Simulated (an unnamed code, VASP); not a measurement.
# Cross-check of ZrS2 between VASP and the unnamed code, part 3 of 3

One calculation is typed for both programs; each brings its own data sets and cutoff. How far apart do they land?

VASP 6.6.1 and the unnamed code.

So far. Step 2 (VASP: band structure, HSE06): The k-mesh is coarse for exact exchange; levels may shift by about 0.1 eV on a finer one. The PAW data sets were made with PBE, which is usual practice but a small mismatch for other functionals. Step 4 (Differences): The forces differ by 3.5 meV/Å r.m.s., which is 1.3 % of the r.m.s. force of 0.27 eV/Å (both taken over all components).

## Step 5: VASP: band structure, r2SCAN-EpsX

Level of this step: r2SCAN-EpsX, exact-exchange share 1/9.771; plane waves and PAW (Zr_sv, S) (VASP).

Levels along a path test the potential and the projectors away from the mesh points.

The input, INCAR:

```
SYSTEM = ZrS2
PREC = Accurate
ENCUT = 350
EDIFF = 1E-06
NELM = 100
ISMEAR = 0
SIGMA = 0.03
LREAL = .FALSE.
ALGO = Normal
LHFCALC = .TRUE.
AEXX = 0.102
METAGGA = R2SCAN
LASPH = .TRUE.
NBANDS = 18
PRECFOCK = Fast
HFRCUT = -1
LORBIT = 11
LWAVE = .FALSE.
LCHARG = .FALSE.
KPAR = 4
```

The input, POSCAR:

```
ZrS2
1.0
    3.6614999931      0.0000000000      0.0000000000
   -1.8307499965      3.1709520100      0.0000000000
    0.0000000000      0.0000000000      5.8270000000
Zr S
1 2
Direct
    0.0000000000      0.0000000000      0.0000000000
    0.3333333333      0.6666666667      0.2379099700
    0.6666666667      0.3333333333      0.7620900300
```

The input, KPOINTS:

```
Automatic mesh
0
Gamma
5 5 3
0 0 0
```

The input, KPOINTS_OPT:

```
Line mode
10
Line-mode
Reciprocal
  0.00000000   0.00000000   0.00000000 GAMMA
  0.50000000   0.00000000   0.00000000 M

  0.50000000   0.00000000   0.00000000 M
  0.33333333   0.33333333   0.00000000 K

  0.33333333   0.33333333   0.00000000 K
  0.00000000   0.00000000   0.00000000 GAMMA

  0.00000000   0.00000000   0.00000000 GAMMA
  0.00000000   0.00000000   0.50000000 A

  0.00000000   0.00000000   0.50000000 A
  0.50000000   0.00000000   0.50000000 L

  0.50000000   0.00000000   0.50000000 L
  0.33333333   0.33333333   0.50000000 H

  0.33333333   0.33333333   0.50000000 H
  0.00000000   0.00000000   0.50000000 A

  0.50000000   0.00000000   0.50000000 L
  0.50000000   0.00000000   0.00000000 M

  0.33333333   0.33333333   0.00000000 K
  0.33333333   0.33333333   0.50000000 H
```

PAW data sets: Zr_sv and S (PBE family, release 64).

The run is started by

```console
mpirun -np 4 vasp_std
```

Numbers of over 12 decimals in the logs are rounded to 6 here.

What it wrote:

```text
[banner, memory and clock lines left out]
running    4 mpi-ranks, on    1 nodes
[...]
|                                                                             |
|               ----> ADVICE to this user running VASP <----                  |
|                                                                             |
|     You enforced a specific xc type in the INCAR file but a different       |
|     [... a line on the potential file left out ...]
|     I HOPE YOU KNOW WHAT YOU ARE DOING!                                     |
|                                                                             |

 LDA part: xc-table for (None), standard interpolation
 found WAVECAR, reading the header
 POSCAR, INCAR and KPOINTS ok, starting setup
[...]
HFRCUT set to (new)   10.659957
 reading WAVECAR
 the WAVECAR file was read successfully
 initial charge from wavefunction
 entering main loop
       N       E                     dE             d eps       ncg     rms          rms(c)
[...]
DAV:  10    -0.442790610157E+02   -0.11495E-05   -0.77847E-07   260   0.912E-03    0.438E-02
DAV:  11    -0.442790613913E+02   -0.37552E-06   -0.29355E-07   246   0.544E-03
   1 F= -.44279061E+02 E0= -.44279061E+02  d E =-.117646E-10
 Start KPOINTS_OPT (optional k-point list driver)
k-point batch [1-12\90]
       N       E                     dE             ncg
DAV:   1    -0.101007860437E+04   -0.56265E+04      440
DAV:   2    -0.293539271498E+04   -0.19253E+04      540
DAV:   3    -0.306524907931E+04   -0.12986E+03      704
DAV:   4    -0.306892942163E+04   -0.36803E+01      610
DAV:   5    -0.306901712554E+04   -0.87704E-01      680
DAV:   6    -0.306901874402E+04   -0.16185E-02      640
DAV:   7    -0.306901877935E+04   -0.35330E-04      712
DAV:   8    -0.306901878009E+04   -0.73605E-06      528
[...]
k-point batch [85-90\90]
       N       E                     dE             ncg
DAV:   1     0.343163965269E+04   -0.48963E+04      224
DAV:   2     0.253400082465E+04   -0.89764E+03      262
DAV:   3     0.247737995065E+04   -0.56621E+02      350
DAV:   4     0.247552562693E+04   -0.18543E+01      278
DAV:   5     0.247546478521E+04   -0.60842E-01      320
DAV:   6     0.247546295834E+04   -0.18269E-02      288
DAV:   7     0.247546292314E+04   -0.35197E-04      328
DAV:   8     0.247546292235E+04   -0.79399E-06      232
```

OUTCAR, selected parts (step 5):

```text
 POSITION                                       TOTAL-FORCE (eV/Angst)
 -----------------------------------------------------------------------------------
      0.00000      0.00000      0.00000        -0.000000      0.000000      0.000000
     -0.00000      2.11397      1.38630         0.000000      0.000000      0.675697
      1.83075      1.05698      4.44070         0.000000     -0.000000     -0.675697
 -----------------------------------------------------------------------------------
    total drift:                                0.000000     -0.000000     -0.000001

  FREE ENERGIE OF THE ION-ELECTRON SYSTEM (eV)
  ---------------------------------------------------
  free  energy   TOTEN  =       -44.2790613913 eV

  energy  without entropy=      -44.2790613912  energy(sigma->0) =      -44.27906139

[... 2 parts as in an earlier step ...]

[... 1 further part left out ...]
[key lines of the parts left out:]
E-fermi :   4.3012
```

The k-mesh is coarse for unscreened exact exchange, which converges slowly with it.

## Step 6: unnamed code: band structure, r2SCAN-EpsX

The same cell, functional, mesh and smearing now go to the unnamed code, which takes its cutoff from its data sets.

The input, input.yaml:

```yaml
crystal:
  lattice:
    - [3.6614999931, 0.0, 0.0]
    - [-1.8307499965, 3.17095201, 0.0]
    - [0.0, 0.0, 5.827]
  atoms:
    - { symbol: Zr, position: [0.0, 0.0, 0.0] }
    - { symbol: S, position: [0.3333333333, 0.6666666667, 0.23790997] }
    - { symbol: S, position: [0.6666666667, 0.3333333333, 0.76209003] }
hamiltonian:
  xc: { exchange: r2scan, correlation: r2scan, exx: { coeff: 0.102 } }
  pseudopotentials: { kind: paw }
kpoints:
  mp_grid: { grid: [5, 5, 3] }
  band_path:
    path:
      - [0.0, 0.0, 0.0]
      - [0.11111, 0.0, 0.0]
      - [0.44444, 0.0, 0.0]
      - [0.38889, 0.22222, 0.0]
      - [0.18519, 0.18519, 0.0]
      - [0.0, 0.0, 0.11111]
      - [0.0, 0.0, 0.5]
      - [0.44444, 0.0, 0.5]
      - [0.5, 0.0, 0.5]
      - [0.38889, 0.22222, 0.5]
      - [0.18519, 0.18519, 0.5]
      - [0.5, 0.0, 0.38889]
      - [0.33333, 0.33333, 0.0]
      - [0.33333, 0.33333, 0.5]
    npoints: 1
scf:
  occupations: { method: gaussian, width: 0.03 }
  n_extra_bands: 7
output:
  forces: true
  stress: true
  eigenvalues: true
  write_density: true
  write_potential: true
  elf: true
  volumetric_format: npy
```

The run is started by

```console
dft run input.yaml --threads 4 --pin off --max-ram 9216MiB --backend cpu --events-out ev --progress --plain --runs-dir out
```

What it wrote:

```text
[...]
Crystal: 3 atoms, lattice volume = 67.654 Å³
Basis set: ecut = 500 eV, 1725 PW (Γ), exchange–correlation on 108×108×180 points (64 copies of the dense FFT grid, shifted against one another)
Bands: 19, of which v1, the nominal top of the filled ones, is band 12 counted from 1 (11 counted from 0)
Symmetry: 12 space group operations
[...]
k-points: 12 of 75
[...]
--- Band table (eV; the first three rows and the last of 12) ---
  k-point 0: bands = [... 8 lower, 3.2585, 6.4404, 6.4404, 6.6221, 9.0534, 9.0534, 10.2173, 12.8270, ... 3 higher]
  k-point 1: bands = [... 8 lower, 3.2856, 5.3226, 6.3420, 6.3420, 9.0248, 9.0248, 10.5327, 13.1282, ... 3 higher]
  k-point 2: bands = [... 8 lower, 3.5093, 4.4950, 5.6463, 6.5009, 9.1370, 10.0621, 10.5830, 12.3793, ... 3 higher]
  k-point 11: bands = [... 8 lower, 3.8475, 4.1523, 4.5358, 5.2136, 9.4126, 10.7978, 10.9040, 12.7066, ... 3 higher]
[key lines of the parts left out:]
Free energy (F): -6011.566194 eV
Fermi energy:    7.633587 eV
P = ⅓ Tr σ = 4.8100 GPa (48.100 kbar)
```

Run time: 58 s. Hardware: 4 threads of Arm Neoverse V1, shared host; peak memory 1.4 GiB; 3.6 min of CPU time.

## Step 7: Side by side

What differs besides the data sets and the points named for the pairs above, as far as they apply: the cutoff is 500 eV in the unnamed code and 350 eV in VASP. Total energies have different zeros and are not compared.

Both answers:

| quantity | unnamed code | VASP | difference |
| --- | --- | --- | --- |
| gap over the path points (eV) | 1.877 | 1.877 | +0.001 |

Forces (eV/Å; atoms numbered as in POSCAR):

| atom | unnamed code x, y, z | VASP x, y, z |
| --- | --- | --- |
| Zr1 | 0.000, 0.000, 0.000 | 0.000, 0.000, 0.000 |
| S2 | 0.000, 0.000, 0.669 | 0.000, 0.000, 0.676 |
| S3 | 0.000, 0.000, -0.669 | 0.000, 0.000, -0.676 |

Levels at points of the path, from each program's valence-band top (eV; 4 filled, then empty):

| k (reciprocal lattice) | unnamed code | VASP |
| --- | --- | --- |
| 0.000 0.000 0.000 | -3.41 -0.23 -0.23 -0.04 2.39 2.39 3.55 | -3.40 -0.23 -0.23 -0.04 2.40 2.40 3.55 |
| 0.111 0.000 0.000 | -3.32 -1.02 -0.57 0.00 2.52 2.81 3.66 | -3.31 -1.02 -0.57 0.00 2.52 2.82 3.66 |
| 0.444 0.000 0.000 | -2.94 -2.71 -1.84 -1.50 2.08 4.24 4.54 | -2.93 -2.71 -1.84 -1.50 2.08 4.25 4.55 |
| 0.389 0.222 0.000 | -3.02 -2.38 -2.38 -1.64 2.92 4.19 4.22 | -3.02 -2.39 -2.39 -1.64 2.92 4.20 4.23 |
| 0.185 0.185 0.000 | -3.53 -2.69 -2.06 -0.73 2.86 3.56 4.52 | -3.53 -2.68 -2.06 -0.73 2.86 3.56 4.52 |
| 0.000 0.000 0.111 | -3.40 -0.24 -0.24 -0.24 2.38 2.38 3.62 | -3.40 -0.24 -0.24 -0.24 2.39 2.39 3.62 |
| 0.000 0.000 0.500 | -3.37 -1.89 -0.36 -0.36 2.35 2.35 3.92 | -3.36 -1.88 -0.36 -0.36 2.36 2.36 3.92 |
| 0.444 0.000 0.500 | -3.08 -2.39 -1.27 -0.91 1.91 4.23 4.51 | -3.08 -2.39 -1.27 -0.91 1.91 4.24 4.52 |
| 0.500 0.000 0.500 | -3.09 -2.48 -1.25 -0.88 1.88 4.25 4.54 | -3.08 -2.48 -1.25 -0.88 1.88 4.26 4.55 |
| 0.389 0.222 0.500 | -2.88 -2.54 -2.06 -1.48 2.83 4.06 4.21 | -2.88 -2.54 -2.07 -1.49 2.83 4.07 4.21 |

The forces differ by 3.3 meV/Å r.m.s., which is 1.0 % of the r.m.s. force of 0.32 eV/Å (both taken over all components). Among the levels compared (up to four filled and three empty ones at each point), filled levels agree within 9 meV and empty ones within 10 meV.

## Step 8: Results

| Item | Value |
| --- | --- |
| difference in gap over the path points (band structure, HSE06) | 0.0034 eV |
| difference in gap over the path points (band structure, r2SCAN-EpsX) | 7.0e-4 eV |

The difference in gap over the path points is 0.0034 eV (band structure, HSE06), within the 0.08 eV picked in this series as the mark of a large difference. How closely two codes agree says nothing of how well the functional describes the real material.

[Lines on the potential files, build, host, timing and source positions are cut from VASP's logs without a mark.]

[Logs are printed without paths, hosts, clocks, repeated set-up lines and the standing remarks that a program may print on its own settings, such as how far it seeks lower states.]

[Hosts, paths, dates, database ids (printed as entryN), source tags and the programs' standing remarks are cut or masked in the printed files.]
